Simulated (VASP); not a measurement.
# YZn (Pm-3m) in VASP: single point with PBEsol

Aim: the single point of YZn with PBEsol.

All numbers are computed with VASP 6.6.1; they aren't measurements. Logs are shortened: lines on timing, memory, paths and dates and some standing lists are left out, and cuts for length are marked.

## 1. The cell of the first run

It takes space group Pm-3m (No. 221, cubic). The conventional cell has a = 3.560 Å, b = 3.560 Å, c = 3.560 Å, α = 90.00°, β = 90.00°, γ = 90.00°. Within 4.1 Å of Y (site symmetry m-3m) lie 8 Zn at 3.08 Å and 6 Y at 3.56 Å. Within 4.1 Å of Zn (site symmetry m-3m) lie 8 Y at 3.08 Å and 6 Zn at 3.56 Å.

## 2. Single point, PBEsol

The input, INCAR:

```
ALGO = Normal
EDIFF = 1E-7
ENCUT = 520
GGA = PS
ISIF = 2
ISMEAR = -1
LASPH = T
LCHARG = F
LREAL = F
LWAVE = F
NBANDS = 18
NELM = 100
PREC = Accurate
SIGMA = 0.1
```

The input, KPOINTS:

```
k-points
0
Gamma
  8 8 8
```

The input, POSCAR:

```
YZn
1.0
    3.5600000000      0.0000000000      0.0000000000
    0.0000000000      3.5600000000      0.0000000000
    0.0000000000      0.0000000000      3.5600000000
Y Zn
1 1
Direct
    0.0000000000      0.0000000000      0.0000000000
    0.5000000000      0.5000000000      0.5000000000
```

Potentials or basis: VASP PAW PBE potentials, release 64 (Y_sv, Zn).

The run is started by

```console
$ cat potpaw_PBE.64/Y_sv/POTCAR potpaw_PBE.64/Zn/POTCAR > POTCAR
$ mpirun -np 1 vasp_std > vasp.out
```

OUTCAR:

```text
EDIFF = 1E-7
   ENCUT = 520
   GGA = PS
   ISIF = 2
   ISMEAR = -1
   LASPH = T
   LREAL = F
   NELM = 100
   PREC = Accurate

 ion  position               nearest neighbor table
   1  0.000  0.000  0.000-   2 3.08   2 3.08   2 3.08   2 3.08   2 3.08   2 3.08   2 3.08   2 3.08

   2  0.500  0.500  0.500-   1 3.08   1 3.08   1 3.08   1 3.08   1 3.08   1 3.08   1 3.08   1 3.08

  LATTYP: Found a simple cubic cell.
 ALAT       =     3.5600000000

  Lattice vectors:

 A1 = (   3.5600000000,   0.0000000000,   0.0000000000)
 A2 = (   0.0000000000,   3.5600000000,   0.0000000000)
 A3 = (   0.0000000000,   0.0000000000,   3.5600000000)

Analysis of symmetry for initial positions (statically):
=====================================================================
 Subroutine PRICEL returns:
 Original cell was already a primitive cell.

 Routine SETGRP: Setting up the symmetry group for a
 simple cubic supercell.

 Subroutine GETGRP returns: Found 48 space group operations
 (whereof 48 operations were pure point group operations)
 out of a pool of 48 trial point group operations.

The static configuration has the point symmetry O_h .

Analysis of symmetry for dynamics (positions and initial velocities):
=====================================================================
 Subroutine PRICEL returns:
 Original cell was already a primitive cell.

 Routine SETGRP: Setting up the symmetry group for a
 simple cubic supercell.

 Subroutine GETGRP returns: Found 48 space group operations
 (whereof 48 operations were pure point group operations)
 out of a pool of 48 trial point group operations.

The dynamic configuration has the point symmetry O_h .

 Subroutine INISYM returns: Found 48 space group operations
 (whereof 48 operations are pure point group operations),
 and found     1 'primitive' translations

----------------------------------------------------------------------------------------

                                     Primitive cell

  volume of cell :      45.1180

  direct lattice vectors                    reciprocal lattice vectors
     3.560000000  0.000000000  0.000000000     0.280898876  0.000000000  0.000000000
     0.000000000  3.560000000  0.000000000     0.000000000  0.280898876  0.000000000
     0.000000000  0.000000000  3.560000000     0.000000000  0.000000000  0.280898876

  length of vectors
     3.560000000  3.560000000  3.560000000     0.280898876  0.280898876  0.280898876

  position of ions in fractional coordinates (direct lattice)
     0.000000000  0.000000000  0.000000000
     0.500000000  0.500000000  0.500000000

  ion indices of the primitive-cell ions
   primitive index   ion index
                 1           1
                 2           2

----------------------------------------------------------------------------------------

 KPOINTS: k-points

Automatic generation of k-mesh.
 Grid dimensions read from file:
 generate k-points for:    8    8    8

 Generating k-lattice:

  Cartesian coordinates                     Fractional coordinates (reciprocal lattice)
     0.035112360  0.000000000  0.000000000     0.125000000  0.000000000  0.000000000
     0.000000000  0.035112360  0.000000000     0.000000000  0.125000000  0.000000000
     0.000000000  0.000000000  0.035112360     0.000000000  0.000000000  0.125000000

  Length of vectors
     0.035112360  0.035112360  0.035112360

  Shift w.r.t. Gamma in fractional coordinates (k-lattice)
     0.000000000  0.000000000  0.000000000

 Subroutine IBZKPT returns following result:
 ===========================================

 Found     35 irreducible k-points:

 Following reciprocal coordinates:
            Coordinates               Weight
  0.000000  0.000000  0.000000      1.000000
  0.125000  0.000000  0.000000      6.000000
  0.250000  0.000000  0.000000      6.000000
  0.375000  0.000000  0.000000      6.000000
  0.500000  0.000000  0.000000      3.000000
  0.125000  0.125000  0.000000     12.000000
[... 16 lines left out ...]
  0.375000  0.375000  0.125000     24.000000
  0.500000  0.375000  0.125000     24.000000
 [... further k-points ...]
   k-points           NKPTS =     35   k-points in BZ     NKDIM =     35   number of bands    NBANDS=     18
   number of dos      NEDOS =    301   number of ions     NIONS =      2
   total plane-waves  NPLWV =  21952
   dimension x,y,z NGX =    28 NGY =   28 NGZ =   28
   dimension x,y,z NGXF=    56 NGYF=   56 NGZF=   56
   ions per type =               1   1
   NGX,Y,Z   is equivalent  to a cutoff of  13.08, 13.08, 13.08 a.u.
   NGXF,Y,Z  is equivalent  to a cutoff of  26.15, 26.15, 26.15 a.u.
 SYSTEM =  unknown system
   PREC   = accura    normal or accurate (medium, high low for compatibility)
   ISTART =      0    job   : 0-new  1-cont  2-samecut
   ICHARG =      2    charge: 1-file 2-atom 10-const
   ISPIN  =      1    spin polarized calculation?
   LNONCOLLINEAR =      F non collinear calculations
   LSORBIT =      F    spin-orbit coupling
   LASPH  =      T    aspherical Exc in radial PAW
   ENCUT  =  520.0 eV  38.22 Ry    6.18 a.u.   6.62  6.62  6.62*2*pi/ulx,y,z
   NELM   =    100;   NELMIN=  2; NELMDL= -5     # of ELM steps
   EDIFF  = 0.1E-06   stopping-criterion for ELM
   LREAL  =      F    real-space projection
   EDIFFG = 0.1E-05   stopping-criterion for IOM
   NSW    =      0    number of steps for IOM
   IBRION =     -1    ionic relax: 0-MD 1-quasi-New 2-CG
   NFREE  =      0    steps in history (QN), initial steepest desc. (CG)
   ISIF   =      2    stress and relaxation
   ISYM   =      2    0-nonsym 1-usesym 2-fastsym
   POTIM  = 0.5000    time-step for ionic-motion
   TEBEG  =    0.0;   TEEND  =   0.0 temperature during run
   PSTRESS=    0.0 pullay stress
   NELECT =      23.0000    total number of electrons
   NUPDOWN=      -1.0000    fix difference up-down
   EMIN   =  10.00;   EMAX   =-10.00  energy-range for DOS
   EFERMI =   0.00;   METHOD = LEGACY
   ISMEAR =    -1;   SIGMA  =   0.10  broadening in eV -4-tet -1-fermi 0-gaus
   EFERMI_NEDOS =   21; number of points for ismear=-14 and -15
   IALGO  =     38    algorithm
   IMIX   =      4    mixing-type and parameters
     AMIX     =   0.40;   BMIX     =  1.00
     AMIX_MAG =   1.60;   BMIX_MAG =  1.00
  volume/ion in A,a.u.               =      22.56       152.24
  Fermi-wavevector in a.u.,A,eV,Ry     =   1.307778  2.471343 23.269826  1.710284
  Thomas-Fermi vector in A             =   2.438490
   LORBIT       =      0    0 simple, 1 ext, 2 COOP (PROOUT), +10 PAW based schemes
   GGA     = PS    functional components
   LHFCALC =     F    Hartree Fock is set to
   AEXX    =    0.0000 exact exchange contribution
   IVDW    =     0    specifies the selected vdW correction
   LEPSILON=     F    determine dielectric tensor
   LRPA    =     F    only Hartree local field effects (RPA)
 non-spin polarized calculation
  energy-cutoff  :      520.00
  volume of cell :       45.12
 maximum number of plane-waves:      1235
 NGX is ok and might be reduce to    28
   NGX = 13   NGY = 13   NGZ = 13

 number of electron      23.0000004 magnetization

 Free energy of the ion-electron system (eV)
  ---------------------------------------------------
  ext. energy  EPLUGINS =         0.00000000
  ---------------------------------------------------
  free energy    TOTEN  =        -9.15318641 eV

  energy without entropy =       -9.08555831  energy(sigma->0) =       -9.11937236

 E-fermi :   3.0944     XC(G=0): -10.5295

 val. band max:        3.0733241086   @ k =   0.1250   0.1250   0.0000
 cond. band min:       3.1059739321   @ k =   0.1250   0.0000   0.0000
 fundamental gap:      0.0326498236
 Fermi energy:         3.0943814921

 k-point     1 :       0.0000    0.0000    0.0000
  band No.  band energies     occupation
      1     -39.5026      2.00000
      2     -19.3735      2.00000
      3     -19.3735      2.00000
      4     -19.3735      2.00000
      5      -3.9766      2.00000
      6      -3.9766      2.00000
[... 10 lines left out ...]
     17       7.8223      0.00000
     18       7.8223      0.00000

 k-point     2 :       0.1250    0.0000    0.0000
  band No.  band energies     occupation
      1     -39.4989      2.00000
      2     -19.4276      2.00000
      3     -19.3690      2.00000
      4     -19.3690      2.00000
      5      -3.9667      2.00000
      6      -3.9492      2.00000
[... 10 lines left out ...]
     17       9.0262      0.00000
     18       9.0262      0.00000

 k-point     3 :       0.2500    0.0000    0.0000
  band No.  band energies     occupation
      1     -39.4900      2.00000
      2     -19.5554      2.00000
      3     -19.3581      2.00000
      4     -19.3581      2.00000
      5      -3.9429      2.00000
      6      -3.8852      2.00000
[... 10 lines left out ...]
     17      10.5006      0.00000
     18      10.5006      0.00000

 k-point     4 :       0.3750    0.0000    0.0000
  band No.  band energies     occupation
      1     -39.4811      2.00000
      2     -19.6797      2.00000
      3     -19.3472      2.00000
      4     -19.3472      2.00000
      5      -3.9190      2.00000
      6      -3.8237      2.00000
[... 375 lines left out ...]
      4     -19.3753      2.00000
      5      -3.9141      2.00000
      6      -3.8628      2.00000
[... 10 lines left out ...]
     17       9.2865      0.00000
     18      11.2830      0.00000

 k-point    23 :       0.3750    0.3750    0.1250
  band No.  band energies     occupation
      1     -39.4568      2.00000
      2     -19.6311      2.00000
      3     -19.6243      2.00000
      4     -19.3682      2.00000
      5      -3.9413      2.00000
      6      -3.8663      2.00000
[... 10 lines left out ...]
     17       8.7309      0.00000
     18      10.6099      0.00000

 k-point    24 :       0.5000    0.3750    0.1250
  band No.  band energies     occupation
      1     -39.4533      2.00000
      2     -19.6749      2.00000
      3     -19.6200      2.00000
      4     -19.3632      2.00000
      5      -3.9581      2.00000
      6      -3.8696      2.00000
[... 10 lines left out ...]
     17       8.7596      0.00000
     18      10.5646      0.00000

 [... further k-points ...]

------------------------ aborting loop because EDIFF is reached ----------------------------------------

  FORCE on cell =-STRESS in cart. coord.  units (eV):
  Direction    XX          YY          ZZ          XY          YZ          ZX
  --------------------------------------------------------------------------------------
  -------------------------------------------------------------------------------------
  Total       -0.5758650     -0.5758650     -0.5758650     -0.0000000     -0.0000000     -0.0000000
  in kB      -20.4494331    -20.4494331    -20.4494331     -0.0000000     -0.0000000     -0.0000000
  external PRESSURE =     -20.4494331 kB  Pullay stress =       0.0000000 kB

 VOLUME and BASIS-vectors are now :
 -----------------------------------------------------------------------------
  energy-cutoff  :      520.00
  volume of cell :       45.12
      direct lattice vectors                 reciprocal lattice vectors
     3.560000000  0.000000000  0.000000000     0.280898876  0.000000000  0.000000000
     0.000000000  3.560000000  0.000000000     0.000000000  0.280898876  0.000000000
     0.000000000  0.000000000  3.560000000     0.000000000  0.000000000  0.280898876

 POSITION                                       TOTAL-FORCE (eV/Angst)
 -----------------------------------------------------------------------------------
      0.00000      0.00000      0.00000         0.000000      0.000000      0.000000
      1.78000      1.78000      1.78000         0.000000      0.000000      0.000000
 -----------------------------------------------------------------------------------
    total drift:                                0.000000      0.000000      0.000000

  FREE ENERGIE OF THE ION-ELECTRON SYSTEM (eV)
  ---------------------------------------------------
  free  energy   TOTEN  =        -9.1531864106 eV

  energy  without entropy=       -9.0855583093  energy(sigma->0) =       -9.11937236
```

It took 31 s on 1 thread of Intel Xeon 8259CL, shared host; peak memory 0.19 GiB.

What came out:

* Free energy: -9.1532 eV
* Pressure: -2.0 GPa
* Band gap on the k mesh: zero (an odd number of electrons rules out a gap without spin polarisation)

Caveat: the PAW data sets were made with another functional, which shifts forces and pressure a little.

The gap in the log of VASP goes by the Fermi energy; the results here count the filled bands.